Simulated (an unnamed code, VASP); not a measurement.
# Si2Ni: VASP beside the unnamed code

Wanted: the spread between two codes on one cell, functional and k mesh. The cell is taken from a series of runs on this material, whose earlier steps may have relaxed, scaled, displaced or heated it; both programs get it as it stands.

Main program and level: unnamed code; plane waves, with VASP 6.6.1 beside it; PBEsol.

## 1. The structure

Symmetry: I4/mmm, No. 139, tetragonal system. Conventional cell: a = 3.849 Å, b = 3.849 Å, c = 5.313 Å, α = 90.00°, β = 90.00°, γ = 90.00°. Si has 4 Ni at 2.34 Å nearest. Nearest to Ni lie 8 Si at 2.34 Å. Farther neighbours are not listed.

## 2. The unnamed code: zone-centre phonons, PBEsol

The unnamed code runs on its PAW soft_1 files.

Second derivatives magnify differences that forces hide, and they need a tight electronic threshold.

Input file input.yaml:

```yaml
crystal:
  lattice:
    - [0.0, 2.7217416347, 2.6563031238]
    - [2.7217416347, 0.0, 2.6563031238]
    - [2.7217416347, 2.7217416347, 0.0]
  atoms:
    - { symbol: Si, position: [0.25, 0.25, 0.25] }
    - { symbol: Si, position: [0.75, 0.75, 0.75] }
    - { symbol: Ni, position: [0.0, 0.0, 0.0] }
kpoints:
  mp_grid: { grid: [16, 16, 16] }
hamiltonian:
  xc: pbesol
  pseudopotentials: { kind: paw, paw: { folder: soft_1 }, xc_functional: pbe }
scf:
  occupations: { method: methfessel_paxton, width: 0.2 }
output:
  eigenvalues: true
phonons:
  method: dfpt
```

The run is started by

```console
> dft run input.yaml --threads 4 --pin off --max-ram 10240MiB --backend cpu --events-out ev --progress --plain --runs-dir out
```

Numbers of over 12 decimals in the logs are rounded to 6 here.

The program printed:

```text
zone centre: on kpoints.mp_grid the ground state, and the responses unless they are solved on pairs of k-points, stand on 621 of the mesh's 4096 k-points, reduced under 4 symmetry operations, with k and −k counted as one. Each operation leaves every solved displacement unchanged or reverses it
Engine: dft, x86_64-unknown-linux-gnu
Pseudopotentials: kind: paw
Pseudopotential: Si, paw, valence charge 4, recommended cutoff 420 eV (normal), soft_1/Si.paw
Pseudopotential: Ni, paw, valence charge 18, recommended cutoff 420 eV (normal), soft_1/Ni.paw
Functional definition: PBEsol
  exchange = pbesol_x
  correlation = pbesol_c
Crystal: 3 atoms, lattice volume = 39.355 Å³
Basis set: ecut = 420 eV, 741 PW (Γ), exchange–correlation on 54×54×54 points (8 copies of the dense FFT grid, shifted against one another)
Bands: 17, of which v1, the nominal top of the filled ones, is band 13 counted from 1 (12 counted from 0)
Symmetry: 16 space group operations
k-points: 621 of 4096 (irreducible under 4 space group operations, time reversal used)
Non-local potential: Si, projectors of the file, l = 0: 2, l = 1: 2, l = 2: 1
Non-local potential: Ni, projectors of the file, l = 0: 3, l = 1: 2, l = 2: 3, l = 3: 1
PAW form: soft (Blöchl's): semilocal exchange-correlation on the pseudo side does not see the compensation charge
PAW frozen core: Si, regenerated for the run's functional, and the local potential with it (the file was generated under x = pbe(κ = 0.804, μ = 0.219515), c = pbe(β = 0.066725))
PAW frozen core: Ni, regenerated for the run's functional, and the local potential with it (the file was generated under x = pbe(κ = 0.804, μ = 0.219515), c = pbe(β = 0.066725))
PAW one-centre angular grid: Si, 110 points (default); XC on 64 Gauss nodes
PAW one-centre angular grid: Ni, 590 points (default); XC on 64 Gauss nodes
Initial density: superposition of atomic densities (chi_scale 0.1, normalization cell, long waves kept (reshape's long-wave potential 0.00 eV rms))
Initial wavefunctions: pseudopotential atomic-orbital guess
Functional: x = pbesol(κ = 0.804, μ = 0.123457), c = pbesol(β = 0.046)
SCF iter   1: F=—  HF=-7050.188595 eV  |F-HF|=—  |Δ(HF+E_count)|=         —  Δρ=8.52e-2  dr2=3.80e0  ethr=3.10e-3  ⟨swp⟩=5.3  Hψ=53725  notcnv=0
preconditioner: auto → Kerker (q_TF=auto, 2.546 Å⁻¹)  [metal: Δε(μ)=0.010 eV  Ē_g=8.862 eV  σ=0.200 eV  W_gap=0.04  n_scr=14 (ndim 8)  ℏωp=25.1 eV  f_vac=0.000  D(μ)=0.81/eV (n_scr^D=0)]
SCF iter   2: F=—  HF=-7049.671777 eV  |F-HF|=—  |Δ(HF+E_count)|=   5.17e-1  S|Δr|=    0.00e0  Δρ=3.91e-2  dr2=1.08e0  ethr=3.10e-3  ⟨swp⟩=2.4  Hψ=18995  notcnv=0  defer=11
SCF iter   3: F=—  HF=-7049.359425 eV  |F-HF|=—  |Δ(HF+E_count)|=   3.12e-1  S|Δr|=    0.00e0  Δρ=2.35e-2  dr2=2.33e-1  ethr=3.10e-3  ⟨swp⟩=2.8  Hψ=20300  notcnv=0  defer=11
SCF iter   4: F=—  HF=-7049.323748 eV  |F-HF|=—  |Δ(HF+E_count)|=   3.57e-2  S|Δr|=    0.00e0  Δρ=9.72e-3  dr2=2.77e-2  ethr=8.96e-4  ⟨swp⟩=2.0  Hψ=17571  notcnv=0  defer=9
SCF iter   5: F=—  HF=-7049.323358 eV  |F-HF|=—  |Δ(HF+E_count)|=   3.90e-4  S|Δr|=    0.00e0  Δρ=4.65e-3  dr2=7.78e-3  ethr=1.07e-4  ⟨swp⟩=2.2  Hψ=14878  notcnv=0  defer=6
SCF iter   6: F=—  HF=-7049.322940 eV  |F-HF|=—  |Δ(HF+E_count)|=   4.18e-4  S|Δr|=    0.00e0  Δρ=2.26e-3  dr2=1.96e-3  ethr=2.99e-5  ⟨swp⟩=1.0  Hψ=10559  notcnv=0  defer=6
SCF iter   7: F=—  HF=-7049.322763 eV  |F-HF|=—  |Δ(HF+E_count)|=   1.77e-4  S|Δr|=    0.00e0  Δρ=3.33e-4  dr2=4.82e-5  ethr=7.52e-6  ⟨swp⟩=1.0  Hψ=10606  notcnv=0  defer=6
SCF iter   8: F=—  HF=-7049.322766 eV  |F-HF|=—  |Δ(HF+E_count)|=   2.62e-6  S|Δr|=    0.00e0  Δρ=2.79e-5  dr2=3.73e-7  ethr=1.85e-7  ⟨swp⟩=2.5  Hψ=15618  notcnv=0  defer=6
SCF iter   9: F=—  HF=-7049.322776 eV  |F-HF|=—  |Δ(HF+E_count)|=   1.05e-5  S|Δr|=    0.00e0  Δρ=6.33e-6  dr2=1.39e-8  ethr=1.44e-9  ⟨swp⟩=2.0  Hψ=15635  notcnv=0  defer=6
SCF iter  10: F=—  HF=-7049.322776 eV  |F-HF|=—  |Δ(HF+E_count)|=   1.26e-9  S|Δr|=    0.00e0  Δρ=7.61e-7  dr2=9.42e-11  ethr=5.35e-11  ⟨swp⟩=2.0  Hψ=16761  notcnv=0  defer=6
SCF iter  11: F=—  HF=-7049.322776 eV  |F-HF|=—  |Δ(HF+E_count)|=  2.27e-11  S|Δr|=    0.00e0  Δρ=2.21e-7  dr2=1.94e-11  ethr=1.00e-12  ⟨swp⟩=6.2  Hψ=51865  notcnv=0
SCF iter  12: F=-7049.322776 eV  HF=-7049.322776 eV  |F-HF|=4.55e-12  |Δ(HF+E_count)|=  1.82e-12  S|Δr|=    0.00e0  Δρ=4.99e-8  dr2=7.58e-13  ethr=1.00e-12  ⟨swp⟩=5.1  Hψ=44013  notcnv=0
SCF 1 converged in 12 iterations: F = -7049.322776 eV  dr2 = 7.58e-13
  greatest PAW one-centre occupation: 1.000 electrons in one spin orbital (limit 2), on the Ni atom at site 2 (counted from 0), in its partial waves of l = 1
DFPT response loops at Γ: preconditioner auto → Kerker (q_TF=auto, 2.546 Å⁻¹) (partly filled bands, converged f_vac=0.000); β = 1.00, the filter's whole step (`scf.mixing.beta` (0.50) is not read by the response loops under this deck's `scf.mixing.preconditioner`; to damp them name `kerker` or `kerker_dos`, under which they read `scf.mixing.beta`, and type it under 1.00, their step now; both keys bind the ground state too); Broyden in place of MSR1
SCF converged after 12 iterations
Stability not checked: this state was not tested for a lower state beside it, because cold or Methfessel-Paxton smearing, or corrected tetrahedra, fill the levels in a way that the test cannot read (fill_not_monotonic; see scf.lower_state_search)
Free energy (F): -7049.322776 eV
Harris-Foulkes:  -7049.322776 eV  (|F-HF|=4.55e-12)
Internal energy: -7049.322645 eV  (E = F + TS)
E sigma→0 (E₀):  -7049.322743 eV
Entropy (-TS):   -0.000131 eV (-0.044 meV/atom)
Fermi energy:    13.170480 eV
--- Per-component energies (eV) ---
  E_band       = -346.198573
  E_kinetic    = 429.672002
  E_local      = -4201.541792  (includes V_loc(G=0)·N_el)
  E_nonlocal   = -75.424865
  E_hartree    = 2171.330432
  E_xc         = -228.393829
  E_vxc        = -246.897341  (∫ρ·V_xc dr)
  E_paw        = -2614.198462  (= ΣΔE_a)
  E_vpaw       = -594.668435  (= ΣTr[D̂ρ^β])
  E_aug_tail   = 0.000937  (compensation charges beyond the density's cutoff)
  E_ewald      = -2531.027480
  E_core_change = 0.260411  (= ΣΔE_core)
  E_smearing   = -0.000131  (= −TS)
  E_closure    = 0.000000  (closes the sum)
  Σ components = -7049.322776   (vs F -7049.322776, Δ=0.00e0)
--- Band table (eV; the first three rows and the last of 621) ---
  k-point 0: bands = [... 9 lower, 9.6696, 12.9168, 14.6968, 15.0066, 15.0066, 15.3012, 15.3012, 15.5637]
  k-point 1: bands = [... 9 lower, 9.6579, 12.8515, 14.0811, 14.5258, 14.5602, 15.7493, 15.7670, 16.3339]
  k-point 2: bands = [... 9 lower, 9.6278, 12.3025, 13.7707, 14.0199, 14.0349, 16.0933, 16.1554, 17.1328]
  k-point 620: bands = [... 9 lower, 9.5440, 9.5440, 9.7407, 10.0394, 12.6691, 14.4186, 20.9534, 21.4197]
--- Phonons (Γ-DFPT): 4 representative perturbations + reference, on 621 of 4096 k-points (Σ response iterations 12) ---
  k mesh reduced under 4 symmetry operations, with k and −k counted as one. Each operation leaves every solved displacement unchanged or reverses it
  ASR residual: 1.732e-5 → 0.000e0 eV/Å²; symmetrization residual: 8.562e-7 eV/Å²
  ASR residual per site (eV/Å²): 6.76e-6 6.76e-6 1.73e-5
  Γ frequencies (cm⁻¹): 0.00 0.00 0.00 304.83 308.07 308.07 317.61 317.61 345.79
  non-analytic LO–TO correction: not included (Born effective charges unavailable; polar crystals: no LO–TO splitting at Γ)
```

Wall time 3.5 min (4 threads of Intel Xeon at 2.50GHz (Skylake/Cascade Lake), shared host); peak memory 1.5 GiB.

Reading the cycles: dr2 is the Hartree energy of the density residual (eV), the measure of convergence; HF is the Harris–Foulkes estimate of the energy, which meets the free energy F at convergence.

(Part 1 of 2 ends here.)

[Lines on the potential files, build, host, timing and source positions are cut from VASP's logs without a mark.]

[Logs are printed without paths, hosts, clocks, repeated set-up lines and the standing remarks that a program may print on its own settings, such as how far it seeks lower states.]

[Hosts, paths, dates, database ids (printed as entryN), source tags and the programs' standing remarks are cut or masked in the printed files.]

[VASP runs that did not converge can be left out without a line of their own.]
